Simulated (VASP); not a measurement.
# NaPt2 (Fd-3m) in VASP: single point with r2SCAN

Aim: the single point of NaPt2 with r2SCAN.

Program: VASP 6.6.1. These are calculated values, not measurements. Logs are shortened: lines on timing, memory, paths and dates and some standing lists are left out, and cuts for length are marked.

## 1. The cell of the first run

Symmetry: Fd-3m, No. 227, cubic system. The conventional cell has a = 7.482 Å, b = 7.482 Å, c = 7.482 Å, α = 90.00°, β = 90.00°, γ = 90.00°. Within 4.1 Å of Na (site symmetry -43m) lie 12 Pt at 3.10 Å and 4 Na at 3.24 Å. Within 3.5 Å of Pt (site symmetry -3m) lie 6 Pt at 2.65 Å and 6 Na at 3.10 Å.

## 2. Single point, r2SCAN

File POSCAR:

```
NaPt2
1.0
    0.0000000000      3.7410000000      3.7410000000
    3.7410000000      0.0000000000      3.7410000000
    3.7410000000      3.7410000000      0.0000000000
Na Pt
2 4
Direct
    0.7500000000      0.7500000000      0.7500000000
    0.5000000000      0.5000000000      0.5000000000
    0.1250000000      0.1250000000      0.1250000000
    0.6250000000      0.1250000000      0.1250000000
    0.1250000000      0.1250000000      0.6250000000
    0.1250000000      0.6250000000      0.1250000000
```

File INCAR.step1:

```
ALGO = Normal
EDIFF = 1E-5
ENCUT = 550
GGA = PE
GGA_COMPAT = F
ISMEAR = -1
LASPH = T
LCHARG = F
LREAL = F
LWAVE = T
NBANDS = 36
NELM = 120
PREC = Accurate
SIGMA = 0.1
```

File INCAR.step2:

```
ALGO = Normal
EDIFF = 1E-6
ENCUT = 550
GGA_COMPAT = F
ISIF = 2
ISMEAR = -1
ISTART = 1
LASPH = T
LCHARG = F
LMIXTAU = T
LREAL = F
LWAVE = F
METAGGA = R2SCAN
NBANDS = 36
NELM = 120
PREC = Accurate
SIGMA = 0.1
```

File KPOINTS:

```
k-points
0
Gamma
  3 3 3
```

Potentials or basis: VASP PAW PBE potentials, release 64 (Na_pv, Pt).

Command:

```
$ cat potpaw_PBE.64/Na_pv/POTCAR potpaw_PBE.64/Pt/POTCAR > POTCAR
$ cp INCAR.step1 INCAR
$ mpirun -np 1 vasp_std > vasp.out
$ cp INCAR.step2 INCAR
$ mpirun -np 1 vasp_std > vasp.out
```

OUTCAR:

```text
EDIFF = 1E-6
   ENCUT = 550
   ISIF = 2
   ISMEAR = -1
   ISTART = 1
   LASPH = T
   LREAL = F
   METAGGA = R2SCAN
   NELM = 120
   PREC = Accurate

 ion  position               nearest neighbor table
   1  0.750  0.750  0.750-   4 3.10   5 3.10   6 3.10   3 3.10   4 3.10   6 3.10   3 3.10   4 3.10
                             5 3.10   3 3.10   5 3.10   6 3.10
   2  0.500  0.500  0.500-   3 3.10   5 3.10   6 3.10   3 3.10   4 3.10   5 3.10   3 3.10   4 3.10
                             6 3.10   4 3.10   5 3.10   6 3.10
   3  0.125  0.125  0.125-   4 2.65   5 2.65   6 2.65   5 2.65   6 2.65   4 2.65   2 3.10   1 3.10
                             2 3.10   1 3.10   2 3.10   1 3.10
   4  0.625  0.125  0.125-   3 2.65   5 2.65   6 2.65   3 2.65   5 2.65   6 2.65   1 3.10   2 3.10
                             1 3.10   2 3.10   1 3.10   2 3.10
   5  0.125  0.125  0.625-   3 2.65   3 2.65   4 2.65   6 2.65   6 2.65   4 2.65   1 3.10   2 3.10
                             2 3.10   1 3.10   2 3.10   1 3.10
   6  0.125  0.625  0.125-   3 2.65   5 2.65   3 2.65   4 2.65   5 2.65   4 2.65   1 3.10   1 3.10
                             2 3.10   1 3.10   2 3.10   2 3.10

  LATTYP: Found a face centered cubic cell.
 ALAT       =     7.4820000000

  Lattice vectors:

 A1 = (   0.0000000000,   3.7410000000,   3.7410000000)
 A2 = (   3.7410000000,   0.0000000000,   3.7410000000)
 A3 = (   3.7410000000,   3.7410000000,   0.0000000000)

Analysis of symmetry for initial positions (statically):
=====================================================================
 Subroutine PRICEL returns:
 Original cell was already a primitive cell.

 Routine SETGRP: Setting up the symmetry group for a
 face centered cubic supercell.

 Subroutine GETGRP returns: Found 48 space group operations
 (whereof 24 operations were pure point group operations)
 out of a pool of 48 trial point group operations.

The static configuration has the point symmetry T_d .
 The point group associated with its full space group is O_h .

Analysis of symmetry for dynamics (positions and initial velocities):
=====================================================================
 Subroutine PRICEL returns:
 Original cell was already a primitive cell.

 Routine SETGRP: Setting up the symmetry group for a
 face centered cubic supercell.

 Subroutine GETGRP returns: Found 48 space group operations
 (whereof 24 operations were pure point group operations)
 out of a pool of 48 trial point group operations.

The dynamic configuration has the point symmetry T_d .
 The point group associated with its full space group is O_h .

 Subroutine INISYM returns: Found 48 space group operations
 (whereof 24 operations are pure point group operations),
 and found     1 'primitive' translations

----------------------------------------------------------------------------------------

                                     Primitive cell

  volume of cell :     104.7112

  direct lattice vectors                    reciprocal lattice vectors
     0.000000000  3.741000000  3.741000000    -0.133654103  0.133654103  0.133654103
     3.741000000  0.000000000  3.741000000     0.133654103 -0.133654103  0.133654103
     3.741000000  3.741000000  0.000000000     0.133654103  0.133654103 -0.133654103

  length of vectors
     5.290572937  5.290572937  5.290572937     0.231495697  0.231495697  0.231495697

  position of ions in fractional coordinates (direct lattice)
     0.750000000  0.750000000  0.750000000
     0.500000000  0.500000000  0.500000000
     0.125000000  0.125000000  0.125000000
     0.625000000  0.125000000  0.125000000
     0.125000000  0.125000000  0.625000000
     0.125000000  0.625000000  0.125000000

  ion indices of the primitive-cell ions
   primitive index   ion index
                 1           1
                 2           2
                 3           3
                 4           4
                 5           5
                 6           6

----------------------------------------------------------------------------------------

 KPOINTS: k-points

Automatic generation of k-mesh.
 Grid dimensions read from file:
 generate k-points for:    3    3    3

 Generating k-lattice:

  Cartesian coordinates                     Fractional coordinates (reciprocal lattice)
    -0.044551368  0.044551368  0.044551368     0.333333333  0.000000000  0.000000000
     0.044551368 -0.044551368  0.044551368     0.000000000  0.333333333  0.000000000
     0.044551368  0.044551368 -0.044551368     0.000000000  0.000000000  0.333333333

  Length of vectors
     0.077165232  0.077165232  0.077165232

  Shift w.r.t. Gamma in fractional coordinates (k-lattice)
     0.000000000  0.000000000  0.000000000

 Subroutine IBZKPT returns following result:
 ===========================================

 Found      4 irreducible k-points:

 Following reciprocal coordinates:
            Coordinates               Weight
  0.000000  0.000000  0.000000      1.000000
  0.333333  0.000000  0.000000      8.000000
  0.333333  0.333333  0.000000      6.000000
 -0.333333  0.333333  0.000000     12.000000
   k-points           NKPTS =      4   k-points in BZ     NKDIM =      4   number of bands    NBANDS=     36
   number of dos      NEDOS =    301   number of ions     NIONS =      6
   total plane-waves  NPLWV =  64000
   dimension x,y,z NGX =    40 NGY =   40 NGZ =   40
   dimension x,y,z NGXF=    80 NGYF=   80 NGZF=   80
   ions per type =               2   4
   NGX,Y,Z   is equivalent  to a cutoff of  12.57, 12.57, 12.57 a.u.
   NGXF,Y,Z  is equivalent  to a cutoff of  25.14, 25.14, 25.14 a.u.
 SYSTEM =  unknown system
   PREC   = accura    normal or accurate (medium, high low for compatibility)
   ISTART =      1    job   : 0-new  1-cont  2-samecut
   ICHARG =      0    charge: 1-file 2-atom 10-const
   ISPIN  =      1    spin polarized calculation?
   LNONCOLLINEAR =      F non collinear calculations
   LSORBIT =      F    spin-orbit coupling
   LASPH  =      T    aspherical Exc in radial PAW
   ENCUT  =  550.0 eV  40.42 Ry    6.36 a.u.  10.12 10.12 10.12*2*pi/ulx,y,z
   NELM   =    120;   NELMIN=  2; NELMDL=  0     # of ELM steps
   EDIFF  = 0.1E-05   stopping-criterion for ELM
   LREAL  =      F    real-space projection
   EDIFFG = 0.1E-04   stopping-criterion for IOM
   NSW    =      0    number of steps for IOM
   IBRION =     -1    ionic relax: 0-MD 1-quasi-New 2-CG
   NFREE  =      0    steps in history (QN), initial steepest desc. (CG)
   ISIF   =      2    stress and relaxation
   ISYM   =      2    0-nonsym 1-usesym 2-fastsym
   POTIM  = 0.5000    time-step for ionic-motion
   TEBEG  =    0.0;   TEEND  =   0.0 temperature during run
   PSTRESS=    0.0 pullay stress
   NELECT =      54.0000    total number of electrons
   NUPDOWN=      -1.0000    fix difference up-down
   EMIN   =  10.00;   EMAX   =-10.00  energy-range for DOS
   EFERMI =   0.00;   METHOD = LEGACY
   ISMEAR =    -1;   SIGMA  =   0.10  broadening in eV -4-tet -1-fermi 0-gaus
   EFERMI_NEDOS =   21; number of points for ismear=-14 and -15
   IALGO  =     38    algorithm
   IMIX   =      4    mixing-type and parameters
     AMIX     =   0.40;   BMIX     =  1.00
     AMIX_MAG =   1.60;   BMIX_MAG =  1.00
  volume/ion in A,a.u.               =      17.45       117.77
  Fermi-wavevector in a.u.,A,eV,Ry     =   1.312830  2.480888 23.449936  1.723522
  Thomas-Fermi vector in A             =   2.443195
   LORBIT       =      0    0 simple, 1 ext, 2 COOP (PROOUT), +10 PAW based schemes
   METAGGA = R2SCAN    functional components
   LHFCALC =     F    Hartree Fock is set to
   AEXX    =    0.0000 exact exchange contribution
   IVDW    =     0    specifies the selected vdW correction
   LEPSILON=     F    determine dielectric tensor
   LRPA    =     F    only Hartree local field effects (RPA)
 non-spin polarized calculation
  energy-cutoff  :      550.00
  volume of cell :      104.71
 maximum number of plane-waves:      3119
   NGX = 21   NGY = 21   NGZ = 21

 number of electron      54.0000011 magnetization

 Free energy of the ion-electron system (eV)
  ---------------------------------------------------
  ext. energy  EPLUGINS =         0.00000000
  ---------------------------------------------------
  free energy    TOTEN  =      -215.82868270 eV

  energy without entropy =     -215.69431667  energy(sigma->0) =     -215.76149968

 E-fermi :   5.6881     XC(G=0): -12.0487

 val. band max:        5.5674440848   @ k =   0.3333   0.3333   0.0000
 cond. band min:       5.8945063406   @ k =  -0.3333   0.3333   0.0000
 fundamental gap:      0.3270622557
 Fermi energy:         5.6880810732

 k-point     1 :       0.0000    0.0000    0.0000
  band No.  band energies     occupation
      1     -17.8758      2.00000
      2     -17.8758      2.00000
      3     -17.8758      2.00000
      4     -17.8363      2.00000
      5     -17.8363      2.00000
      6     -17.8363      2.00000
[... 28 lines left out ...]
     35      13.2168      0.00000
     36      13.2168      0.00000

 k-point     2 :       0.3333    0.0000    0.0000
  band No.  band energies     occupation
      1     -17.8785      2.00000
      2     -17.8785      2.00000
      3     -17.8764      2.00000
      4     -17.8377      2.00000
      5     -17.8334      2.00000
      6     -17.8334      2.00000
[... 28 lines left out ...]
     35      14.1819      0.00000
     36      14.6981      0.00000

 k-point     3 :       0.3333    0.3333    0.0000
  band No.  band energies     occupation
      1     -17.8824      2.00000
      2     -17.8824      2.00000
      3     -17.8654      2.00000
      4     -17.8482      2.00000
      5     -17.8300      2.00000
      6     -17.8300      2.00000
[... 28 lines left out ...]
     35      15.8944      0.00000
     36      16.1593      0.00000

 k-point     4 :      -0.3333    0.3333    0.0000
  band No.  band energies     occupation
      1     -17.8868      2.00000
      2     -17.8818      2.00000
      3     -17.8642      2.00000
      4     -17.8487      2.00000
      5     -17.8302      2.00000
      6     -17.8271      2.00000
[... 28 lines left out ...]
     35      14.4526      0.00000
     36      14.8996      0.00000

------------------------ aborting loop because EDIFF is reached ----------------------------------------

  FORCE on cell =-STRESS in cart. coord.  units (eV):
  Direction    XX          YY          ZZ          XY          YZ          ZX
  --------------------------------------------------------------------------------------
  -------------------------------------------------------------------------------------
  Total        0.9932554      0.9932554      0.9932554     -0.0000000      0.0000000      0.0000000
  in kB       15.1977183     15.1977183     15.1977183     -0.0000000      0.0000000      0.0000000
  external PRESSURE =      15.1977183 kB  Pullay stress =       0.0000000 kB

 VOLUME and BASIS-vectors are now :
 -----------------------------------------------------------------------------
  energy-cutoff  :      550.00
  volume of cell :      104.71
      direct lattice vectors                 reciprocal lattice vectors
     0.000000000  3.741000000  3.741000000    -0.133654103  0.133654103  0.133654103
     3.741000000  0.000000000  3.741000000     0.133654103 -0.133654103  0.133654103
     3.741000000  3.741000000  0.000000000     0.133654103  0.133654103 -0.133654103

 POSITION                                       TOTAL-FORCE (eV/Angst)
 -----------------------------------------------------------------------------------
      5.61150      5.61150      5.61150         0.000000     -0.000000      0.000000
      3.74100      3.74100      3.74100        -0.000000      0.000000      0.000000
      0.93525      0.93525      0.93525         0.000000      0.000000     -0.000000
      0.93525      2.80575      2.80575         0.000000      0.000000      0.000000
      2.80575      2.80575      0.93525         0.000000      0.000000     -0.000000
      2.80575      0.93525      2.80575         0.000000      0.000000      0.000000
 -----------------------------------------------------------------------------------
    total drift:                                0.000000     -0.000000      0.000000

  FREE ENERGIE OF THE ION-ELECTRON SYSTEM (eV)
  ---------------------------------------------------
  free  energy   TOTEN  =      -215.8286826978 eV

  energy  without entropy=     -215.6943166659  energy(sigma->0) =     -215.76149968
```

Run time: 2.2 min. Hardware: 1 thread of Intel Xeon 8481C, shared host; peak memory 0.26 GiB.

What came out:

```yaml
Free_energy: -215.8287 eV
Pressure: 1.5 GPa
Band_gap_on_the_k_mesh: zero (bands 27 and 28 overlap by 2.02 eV)
```

Levels at points of the mesh, in eV from the Fermi level:
```tsv
k point	band 23	band 24	band 25	band 26	band 27	band 28	band 29	band 30	band 31	band 32
(0.00, 0.00, 0.00)	-0.37	-0.37	1.85	1.90	1.90	1.90	2.77	2.77	2.77	5.20
```

Caveat: the k points lie up to 0.48 Å⁻¹ apart, too coarse for converged energies and pressures of a metal; the PAW data sets were made with another functional, which shifts forces and pressure a little; spin-orbit coupling is left out, which moves the levels of the heavy elements.

The gap in the log of VASP goes by the Fermi energy; the results here count the filled bands.